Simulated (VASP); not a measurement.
# LiSi16C16 (a cell with a defect) in VASP: notebook

The runs below take LiSi16C16 (a cell with a defect) through single point, with PBE.

Everything below comes from runs of VASP 6.6.1. Logs are shortened: lines on timing, memory, paths and dates and some standing lists are left out, and cuts for length are marked.

### Step 1. The cell of the first run

The cell holds a defect, 33 atoms: a = 7.586 Å, b = 7.586 Å, c = 7.586 Å, α = 109.47°, β = 109.47°, γ = 109.47°.

### Step 2. Single point, PBE (with an interstitial atom)

File INCAR:

```
PREC = Accurate ; ENCUT = 520
EDIFF = 1E-7 ; ISMEAR = 0
SIGMA = 0.02 ; LREAL = Auto
LASPH = True ; NELM = 100
ALGO = Normal ; ISIF = 2
LWAVE = False ; LCHARG = False
GGA = PE ; NBANDS = 88
NELECT = 130.0
```

File KPOINTS:

```
Automatic mesh
0
Gamma
  2 2 2
  0.5 0.5 0.5
```

File POSCAR:

```
LiSi16C16
1.0
   -4.3797259407     -4.3797259407      4.3797259407
    4.3797259407     -4.3797259407     -4.3797259407
    4.3797259407      4.3797259407      4.3797259407
Si C Li
16 16 1
Direct
    0.2500000000      0.7500000000      0.2500000000
    0.0000000000      0.7500000000      0.5000000000
    0.5000000000      0.5000000000      0.2500000000
    0.2500000000      0.5000000000      0.5000000000
    0.0000000000      0.5000000000      0.7500000000
    0.7500000000      0.7500000000      0.7500000000
    0.5000000000      0.7500000000      0.0000000000
    0.0000000000      0.0000000000      0.2500000000
    0.7500000000      0.2500000000      0.2500000000
    0.5000000000      0.2500000000      0.5000000000
    0.2500000000      0.2500000000      0.7500000000
    0.0000000000      0.2500000000      0.0000000000
    0.7500000000      0.5000000000      0.0000000000
    0.7500000000      0.0000000000      0.5000000000
    0.5000000000      0.0000000000      0.7500000000
    0.2500000000      0.0000000000      0.0000000000
    0.2500000000      0.5000000000      0.2500000000
    0.0000000000      0.5000000000      0.5000000000
    0.5000000000      0.2500000000      0.2500000000
    0.2500000000      0.2500000000      0.5000000000
    0.0000000000      0.2500000000      0.7500000000
    0.7500000000      0.5000000000      0.7500000000
    0.5000000000      0.5000000000      0.0000000000
    1.0000000000      0.7500000000      0.2500000000
    0.7500000000      0.0000000000      0.2500000000
    0.5000000000      0.0000000000      0.5000000000
    0.2500000000      0.0000000000      0.7500000000
    0.0000000000      0.0000000000      0.0000000000
    0.7500000000      0.2500000000      0.0000000000
    0.7500000000      0.7500000000      0.5000000000
    0.5000000000      0.7500000000      0.7500000000
    0.2500000000      0.7500000000      0.0000000000
   -0.0107039228      0.0134145737      0.4988422100
```

Potentials or basis: VASP PAW PBE potentials, release 64 (Si, C, Li_sv).

Run with:

```
cat potpaw_PBE.64/Si/POTCAR potpaw_PBE.64/C/POTCAR potpaw_PBE.64/Li_sv/POTCAR > POTCAR
mpirun -np 1 vasp_std > vasp.out
```

OUTCAR:

```text
PREC = Accurate
   ENCUT = 520
   EDIFF = 1E-7
   ISMEAR = 0
   LREAL = Auto
   LASPH = True
   NELM = 100
   ISIF = 2
   GGA = PE
   NELECT = 130.0

 ion  position               nearest neighbor table
   1  0.250  0.750  0.250-  17 1.90  24 1.90  26 1.90  32 1.90   8 3.10  10 3.10  14 3.10  15 3.10
                            16 3.10   2 3.10   3 3.10   4 3.10   7 3.10   5 3.10  12 3.10  13 3.10
   2  0.000  0.750  0.500-  18 1.90  24 1.90  27 1.90  30 1.90  33 2.03  11 3.10  14 3.10  15 3.10
                            16 3.10   1 3.10   4 3.10   5 3.10   6 3.10   8 3.10  13 3.10   9 3.10
   3  0.500  0.500  0.250-  17 1.90  19 1.90  23 1.90  30 1.90   7 3.10   9 3.10  10 3.10  13 3.10
                            14 3.10   1 3.10   2 3.10   4 3.10   6 3.10  11 3.10  16 3.10  12 3.10
   4  0.250  0.500  0.500-  17 1.90  18 1.90  20 1.90  31 1.90   6 3.10   7 3.10  10 3.10  11 3.10
                            15 3.10   1 3.10   2 3.10   3 3.10   5 3.10  12 3.10   8 3.10   9 3.10
   5  0.000  0.500  0.750-  18 1.90  21 1.90  22 1.90  32 1.90   7 3.10  11 3.10  12 3.10  13 3.10
                            16 3.10   1 3.10   2 3.10   4 3.10   6 3.10   9 3.10  14 3.10  10 3.10
   6  0.750  0.750  0.750-  22 1.90  28 1.90  30 1.90  31 1.90  12 3.10  13 3.10  14 3.10  15 3.10
                            16 3.10   2 3.10   5 3.10   7 3.10   8 3.10   3 3.10  10 3.10   4 3.10
   7  0.500  0.750  0.000-  23 1.90  25 1.90  31 1.90  32 1.90   9 3.10  13 3.10  14 3.10  15 3.10
                            16 3.10   1 3.10   3 3.10   6 3.10   8 3.10   4 3.10  11 3.10   5 3.10
   8  0.000  0.000  0.250-  33 1.89  24 1.90  25 1.90  28 1.90  20 1.90  11 3.10  12 3.10  14 3.10
                            16 3.10   1 3.10   2 3.10   4 3.10   9 3.10  10 3.10   6 3.10  13 3.10
   9  0.750  0.250  0.250-  18 1.90  19 1.90  25 1.90  29 1.90   8 3.10  10 3.10  12 3.10  13 3.10
[... 19 lines left out ...]
  21  0.000  0.250  0.750-   5 1.90  11 1.90  12 1.90  14 1.90  33 2.09
  22  0.750  0.500  0.750-   5 1.90   6 1.90  10 1.90  13 1.90
  23  0.500  0.500  0.000-   3 1.90   7 1.90  11 1.90  13 1.90
  24  0.000  0.750  0.250-   1 1.90   2 1.90   8 1.90  13 1.90  33 2.29
  25  0.750  0.000  0.250-   7 1.90   8 1.90   9 1.90  14 1.90  33 2.08
  26  0.500  0.000  0.500-   1 1.90  10 1.90  14 1.90  15 1.90
  27  0.250  0.000  0.750-   2 1.90  11 1.90  15 1.90  16 1.90  33 2.30
  28  0.000  0.000  0.000-   6 1.90   8 1.90  12 1.90  16 1.90
  29  0.750  0.250  0.000-   9 1.90  12 1.90  13 1.90  15 1.90
  30  0.750  0.750  0.500-   2 1.90   3 1.90   6 1.90  14 1.90  33 2.21
  31  0.500  0.750  0.750-   4 1.90   6 1.90   7 1.90  15 1.90
  32  0.250  0.750  0.000-   1 1.90   5 1.90   7 1.90  16 1.90
  33  0.989  0.013  0.499-  14 1.79   8 1.89  11 1.90   2 2.03  25 2.08  21 2.09  20 2.18  30 2.21
                            24 2.29  27 2.30

  LATTYP: Found a body centered cubic cell.
 ALAT       =     8.7594518814

  Lattice vectors:

 A1 = (  -4.3797259407,  -4.3797259407,   4.3797259407)
 A2 = (   4.3797259407,  -4.3797259407,  -4.3797259407)
 A3 = (   4.3797259407,   4.3797259407,   4.3797259407)

Analysis of symmetry for initial positions (statically):
=====================================================================
 Subroutine PRICEL returns:
 Original cell was already a primitive cell.

 Routine SETGRP: Setting up the symmetry group for a
 body centered cubic supercell.

 Subroutine GETGRP returns: Found  1 space group operations
 (whereof  1 operations were pure point group operations)
 out of a pool of 48 trial point group operations.

The static configuration has the point symmetry C_1 .

Analysis of symmetry for dynamics (positions and initial velocities):
=====================================================================
 Subroutine PRICEL returns:
 Original cell was already a primitive cell.

 Routine SETGRP: Setting up the symmetry group for a
 body centered cubic supercell.

 Subroutine GETGRP returns: Found  1 space group operations
 (whereof  1 operations were pure point group operations)
 out of a pool of 48 trial point group operations.

The dynamic configuration has the point symmetry C_1 .

 Subroutine INISYM returns: Found  1 space group operations
 (whereof  1 operations are pure point group operations),
 and found     1 'primitive' translations

----------------------------------------------------------------------------------------

                                     Primitive cell

  volume of cell :     336.0476

  direct lattice vectors                    reciprocal lattice vectors
    -4.379725941 -4.379725941  4.379725941     0.000000000 -0.114162394  0.114162394
     4.379725941 -4.379725941 -4.379725941     0.114162394 -0.114162394  0.000000000
[... 80 lines left out ...]
Automatic generation of k-mesh.
 Grid dimensions read from file:
 generate k-points for:    2    2    2

 Generating k-lattice:

  Cartesian coordinates                     Fractional coordinates (reciprocal lattice)
     0.000000000 -0.057081197  0.057081197     0.500000000  0.000000000  0.000000000
     0.057081197 -0.057081197  0.000000000     0.000000000  0.500000000  0.000000000
     0.057081197  0.000000000  0.057081197     0.000000000  0.000000000  0.500000000

  Length of vectors
     0.080725003  0.080725003  0.080725003

  Shift w.r.t. Gamma in fractional coordinates (k-lattice)
     0.500000000  0.500000000  0.500000000

 Subroutine IBZKPT returns following result:
 ===========================================

 Found      4 irreducible k-points:

 Following reciprocal coordinates:
            Coordinates               Weight
  0.250000  0.250000  0.250000      2.000000
 -0.250000  0.250000  0.250000      2.000000
  0.250000 -0.250000  0.250000      2.000000
  0.250000  0.250000 -0.250000      2.000000
   k-points           NKPTS =      4   k-points in BZ     NKDIM =      4   number of bands    NBANDS=     88
   number of dos      NEDOS =    301   number of ions     NIONS =     33
   total plane-waves  NPLWV = 175616
   dimension x,y,z NGX =    56 NGY =   56 NGZ =   56
   dimension x,y,z NGXF=   112 NGYF=  112 NGZF=  112
   ions per type =              16  16   1
   NGX,Y,Z   is equivalent  to a cutoff of  12.27, 12.27, 12.27 a.u.
   NGXF,Y,Z  is equivalent  to a cutoff of  24.54, 24.54, 24.54 a.u.
 SYSTEM =  unknown system
   PREC   = accura    normal or accurate (medium, high low for compatibility)
   ISTART =      0    job   : 0-new  1-cont  2-samecut
   ICHARG =      2    charge: 1-file 2-atom 10-const
   ISPIN  =      1    spin polarized calculation?
   LNONCOLLINEAR =      F non collinear calculations
   LSORBIT =      F    spin-orbit coupling
   LASPH  =      T    aspherical Exc in radial PAW
   ENCUT  =  520.0 eV  38.22 Ry    6.18 a.u.  14.10 14.10 14.10*2*pi/ulx,y,z
   NELM   =    100;   NELMIN=  2; NELMDL= -5     # of ELM steps
   EDIFF  = 0.1E-06   stopping-criterion for ELM
   LREAL  =      T    real-space projection
   EDIFFG = 0.1E-05   stopping-criterion for IOM
   NSW    =      0    number of steps for IOM
   IBRION =     -1    ionic relax: 0-MD 1-quasi-New 2-CG
   NFREE  =      0    steps in history (QN), initial steepest desc. (CG)
   ISIF   =      2    stress and relaxation
   ISYM   =      2    0-nonsym 1-usesym 2-fastsym
   POTIM  = 0.5000    time-step for ionic-motion
   TEBEG  =    0.0;   TEEND  =   0.0 temperature during run
   PSTRESS=    0.0 pullay stress
   NELECT =     130.0000    total number of electrons
   NUPDOWN=      -1.0000    fix difference up-down
   EMIN   =  10.00;   EMAX   =-10.00  energy-range for DOS
   EFERMI =   0.00;   METHOD = LEGACY
   ISMEAR =     0;   SIGMA  =   0.02  broadening in eV -4-tet -1-fermi 0-gaus
   EFERMI_NEDOS =   21; number of points for ismear=-14 and -15
   IALGO  =     38    algorithm
   IMIX   =      4    mixing-type and parameters
     AMIX     =   0.40;   BMIX     =  1.00
     AMIX_MAG =   1.60;   BMIX_MAG =  1.00
  volume/ion in A,a.u.               =      10.18        68.72
  Fermi-wavevector in a.u.,A,eV,Ry     =   1.192859  2.254176 19.359893  1.422912
  Thomas-Fermi vector in A             =   2.328887
   LORBIT       =      0    0 simple, 1 ext, 2 COOP (PROOUT), +10 PAW based schemes
   GGA     = PE    functional components
   LHFCALC =     F    Hartree Fock is set to
   AEXX    =    0.0000 exact exchange contribution
   IVDW    =     0    specifies the selected vdW correction
   LEPSILON=     F    determine dielectric tensor
   LRPA    =     F    only Hartree local field effects (RPA)
 non-spin polarized calculation
 Gauss-broadening in eV      SIGMA  =   0.02
  energy-cutoff  :      520.00
  volume of cell :      336.05
 maximum number of plane-waves:      9092
   NGX = 29   NGY = 29   NGZ = 29

 number of electron     129.9999987 magnetization

 Free energy of the ion-electron system (eV)
  ---------------------------------------------------
  ext. energy  EPLUGINS =         0.00000000
  ---------------------------------------------------
  free energy    TOTEN  =      -247.95643778 eV

  energy without entropy =     -247.95643778  energy(sigma->0) =     -247.95643778

 E-fermi :   7.6745     XC(G=0): -11.3236

 val. band max:        7.5434927037   @ k =   0.2500   0.2500   0.2500
 cond. band min:      10.2726486355   @ k =   0.2500   0.2500  -0.2500
 fundamental gap:      2.7291559318
 Fermi energy:         7.6744776998

 k-point     1 :       0.2500    0.2500    0.2500
  band No.  band energies     occupation
      1     -39.3103      2.00000
      2      -6.1561      2.00000
      3      -5.9962      2.00000
      4      -5.9942      2.00000
      5      -5.9887      2.00000
      6      -3.6409      2.00000
[... 309 lines left out ...]
     76      13.4485      0.00000
     77      13.4833      0.00000
 [bands above 77 left out]

------------------------ aborting loop because EDIFF is reached ----------------------------------------

  FORCE on cell =-STRESS in cart. coord.  units (eV):
  Direction    XX          YY          ZZ          XY          YZ          ZX
  --------------------------------------------------------------------------------------
  -------------------------------------------------------------------------------------
  Total       -1.9788412     -1.8872466     -1.9955590      2.3710344     -2.1453594      0.1470700
  in kB       -9.4345400     -8.9978435     -9.5142456     11.3044032    -10.2284503      0.7011872
  external PRESSURE =      -9.3155430 kB  Pullay stress =       0.0000000 kB

 VOLUME and BASIS-vectors are now :
 -----------------------------------------------------------------------------
  energy-cutoff  :      520.00
  volume of cell :      336.05
      direct lattice vectors                 reciprocal lattice vectors
    -4.379725941 -4.379725941  4.379725941     0.000000000 -0.114162394  0.114162394
     4.379725941 -4.379725941 -4.379725941     0.114162394 -0.114162394  0.000000000
     4.379725941  4.379725941  4.379725941     0.114162394  0.000000000  0.114162394

 POSITION                                       TOTAL-FORCE (eV/Angst)
 -----------------------------------------------------------------------------------
      3.28479     -3.28479     -1.09493        -0.105208     -0.221335      0.212478
      5.47466     -1.09493     -1.09493        -2.170146      2.010194      2.190009
      1.09493     -3.28479      1.09493        -0.229451      0.127941     -0.242095
      3.28479     -1.09493      1.09493         0.241551     -0.146579     -0.241992
      5.47466      1.09493      1.09493         0.167018     -0.255194     -0.258890
      3.28479     -3.28479      3.28479         0.242533      0.127154      0.229296
[... 25 lines left out ...]
      2.18986     -4.37973     -2.18986        -0.007289     -0.002036      0.017981
     -2.08930     -2.20681      6.45889        -1.312117     -0.272559      1.462241
 -----------------------------------------------------------------------------------
    total drift:                                0.004178     -0.000737     -0.000422

  FREE ENERGIE OF THE ION-ELECTRON SYSTEM (eV)
  ---------------------------------------------------
  free  energy   TOTEN  =      -247.9564377833 eV

  energy  without entropy=     -247.9564377833  energy(sigma->0) =     -247.95643778
```

Run time: 4.8 min. Hardware: 1 thread of Intel Xeon Platinum 8375C at 2.90GHz (Ice Lake), shared host; peak memory 0.43 GiB.

Results:

| Property | Result |
| --- | --- |
| Free energy | -247.9564 eV |
| Largest force | 6.966 eV/Å |

Forces in eV/Å, atoms in the order of the input:
```
Si  -0.105 -0.221  0.212
Si  -2.170  2.010  2.190
Si  -0.229  0.128 -0.242
Si   0.242 -0.147 -0.242
Si   0.167 -0.255 -0.259
Si   0.243  0.127  0.229
Si  -0.257  0.264 -0.156
Si  -3.396 -3.060 -2.810
Si   0.260 -0.257 -0.170
Si  -0.248 -0.127  0.247
Si   2.733 -2.949  3.302
Si   0.153  0.263  0.255
Si  -0.111  0.211 -0.217
Si   3.883  4.317 -3.847
Si  -0.210 -0.218  0.103
Si   0.214  0.209  0.109
C   -0.014 -0.002 -0.016
C   -0.008  0.020  0.007
C    0.019  0.007  0.012
C    0.074  0.813 -0.077
C   -0.779 -0.032 -0.060
C   -0.011  0.007 -0.020
C   -0.005  0.018 -0.037
C    0.774  0.022 -0.040
C    0.055 -0.029  0.768
C   -0.042 -0.059  0.040
C    0.035  0.019 -0.767
C    0.039  0.022  0.008
C   -0.017 -0.003  0.009
C    0.018 -0.821 -0.025
C    0.014 -0.003  0.015
C   -0.007 -0.002  0.018
Li  -1.312 -0.273  1.462
```

Levels at points of the mesh, in eV from the Fermi level:
| k point | band 62 | band 63 | band 64 | band 65 | band 66 | band 67 | band 68 | band 69 |
| --- | --- | --- | --- | --- | --- | --- | --- | --- |
| (0.25, 0.25, 0.25) | -0.19 | -0.13 | -0.13 | -0.13 | 3.75 | 3.80 | 3.82 | 4.12 |

Caveat: the cell carries a net charge on a neutralising background, which shifts energy and pressure; the cell differs from its parent crystal (with an interstitial atom); the cell is charged against a uniform background, so pressure and absolute levels hang on convention; the cutoff is under 1.25 times the usual one of these potentials, so pressure, stress and relaxed cells hold a basis-set (Pulay) error.

### Step 3. Single point, PBE

File INCAR:

```
PREC = Accurate
ENCUT = 520
EDIFF = 1E-6
ISMEAR = 0
SIGMA = 0.02
LREAL = Auto
LASPH = True
NELM = 100
ALGO = Normal
ISIF = 2
LWAVE = False
LCHARG = True
GGA = PE
LELF = True
LVHAR = True
NELECT = 130.0
NBANDS = 88
```

KPOINTS is that of step 2.

File POSCAR:

```
LiSi16C16
1.0
   -4.3797259407     -4.3797259407      4.3797259407
    4.3797259407     -4.3797259407     -4.3797259407
    4.3797259407      4.3797259407      4.3797259407
Si C Li
16 16 1
Direct
    0.2474798685      0.7501142867      0.2501135950
    0.0086714330      0.7327867185      0.5098594136
    0.4996989605      0.5009709579      0.2506878318
    0.2537528638      0.5012184620      0.5021838192
    0.0009090751      0.5012597888      0.7550175615
    0.7488780221      0.7501317536      0.7486804070
    0.4996987322      0.7506884094      0.0009701520
    0.0086713188      0.0098602060      0.2327867117
    0.7488779080      0.2486808569      0.2501309477
    0.4999438389      0.2550041978      0.5021500271
    0.2510721024      0.2523468397      0.7523461615
    0.0009090751      0.2550182398      0.0012593254
    0.7493699479      0.5008945833      0.0008938915
    0.7315993154      0.0100231157      0.5100223234
    0.4999438389      0.0021508195      0.7550034054
    0.2537526354      0.0021844974      0.0012177703
    0.2506871468      0.5023954763      0.2520409987
    0.0016575238      0.4902557898      0.5029308979
    0.5011404891      0.2519602859      0.2520217052
    0.2486680707      0.2499384699      0.4985649855
   -0.0026543898      0.2500081089      0.7500075449
    0.7507567927      0.5023888549      0.7519455657
    0.4989080435      0.5001739903      0.0001731844
    0.9999527503      0.7513061421      0.2513056787
    0.7500473875      0.0012232501      0.2513357034
    0.4889654122      0.0029161642      0.5029153718
    0.2486678424     -0.0014344505      0.7499376775
    0.0016575238      0.0029318044     -0.0097442170
    0.7507566785      0.2519461297      0.0023881631
    0.7500475017      0.7513361668      0.5012226860
    0.5011406033      0.7520226253      0.7519594935
    0.2506870327      0.7520416904      0.0023946704
   -0.0776351088     -0.0763893688      0.4236107522
```

Potentials or basis: VASP PAW PBE potentials, release 64 (Si, C, Li_sv).

Run with:

```
cat potpaw_PBE.64/Si/POTCAR potpaw_PBE.64/C/POTCAR potpaw_PBE.64/Li_sv/POTCAR > POTCAR
mpirun -np 1 vasp_std > vasp.out
```

Wall time 3.9 min (1 thread of Intel Xeon Platinum 8375C at 2.90GHz (Ice Lake), shared host); peak memory 0.41 GiB.

The run converged. Its results:

* Free energy: -249.1132 eV
* Largest force: 0.777 eV/Å

Forces in eV/Å, atoms in the order of the input:
```
Si  -0.004  0.018 -0.018
Si  -0.044  0.054 -0.022
Si  -0.004  0.004 -0.003
Si  -0.014  0.022 -0.018
Si  -0.024  0.015 -0.013
Si  -0.016  0.007 -0.015
Si  -0.004  0.003 -0.004
Si  -0.044  0.022 -0.054
Si  -0.016  0.015 -0.007
Si  -0.018  0.020 -0.013
Si   0.034 -0.041  0.041
Si  -0.024  0.013 -0.015
Si   0.000 -0.001  0.001
Si  -0.034  0.051 -0.051
Si  -0.018  0.013 -0.020
Si  -0.014  0.018 -0.022
C   -0.020  0.010 -0.010
C   -0.020  0.015 -0.014
C   -0.009  0.008 -0.010
C   -0.010  0.030 -0.022
C   -0.039  0.001 -0.001
C   -0.014  0.013 -0.014
C    0.021 -0.009  0.009
C   -0.025  0.014 -0.014
C   -0.001  0.015 -0.029
C   -0.019  0.018 -0.018
C   -0.010  0.022 -0.030
C   -0.020  0.014 -0.015
C   -0.014  0.014 -0.013
C   -0.001  0.029 -0.015
C   -0.009  0.010 -0.008
C   -0.020  0.010 -0.010
Li   0.452 -0.447  0.447
```

Levels at points of the mesh, in eV from the Fermi level:
```
           k point  band 62  band 63  band 64  band 65  band 66  band 67  band 68  band 69
(0.25, 0.25, 0.25)    -0.15    -0.15    -0.14    -0.14     3.87     3.87     3.88     3.92
```

Caveat: the cell carries a net charge on a neutralising background, which shifts energy and pressure; the cell is charged against a uniform background, so pressure and absolute levels hang on convention; the cutoff is under 1.25 times the usual one of these potentials, so pressure, stress and relaxed cells hold a basis-set (Pulay) error.
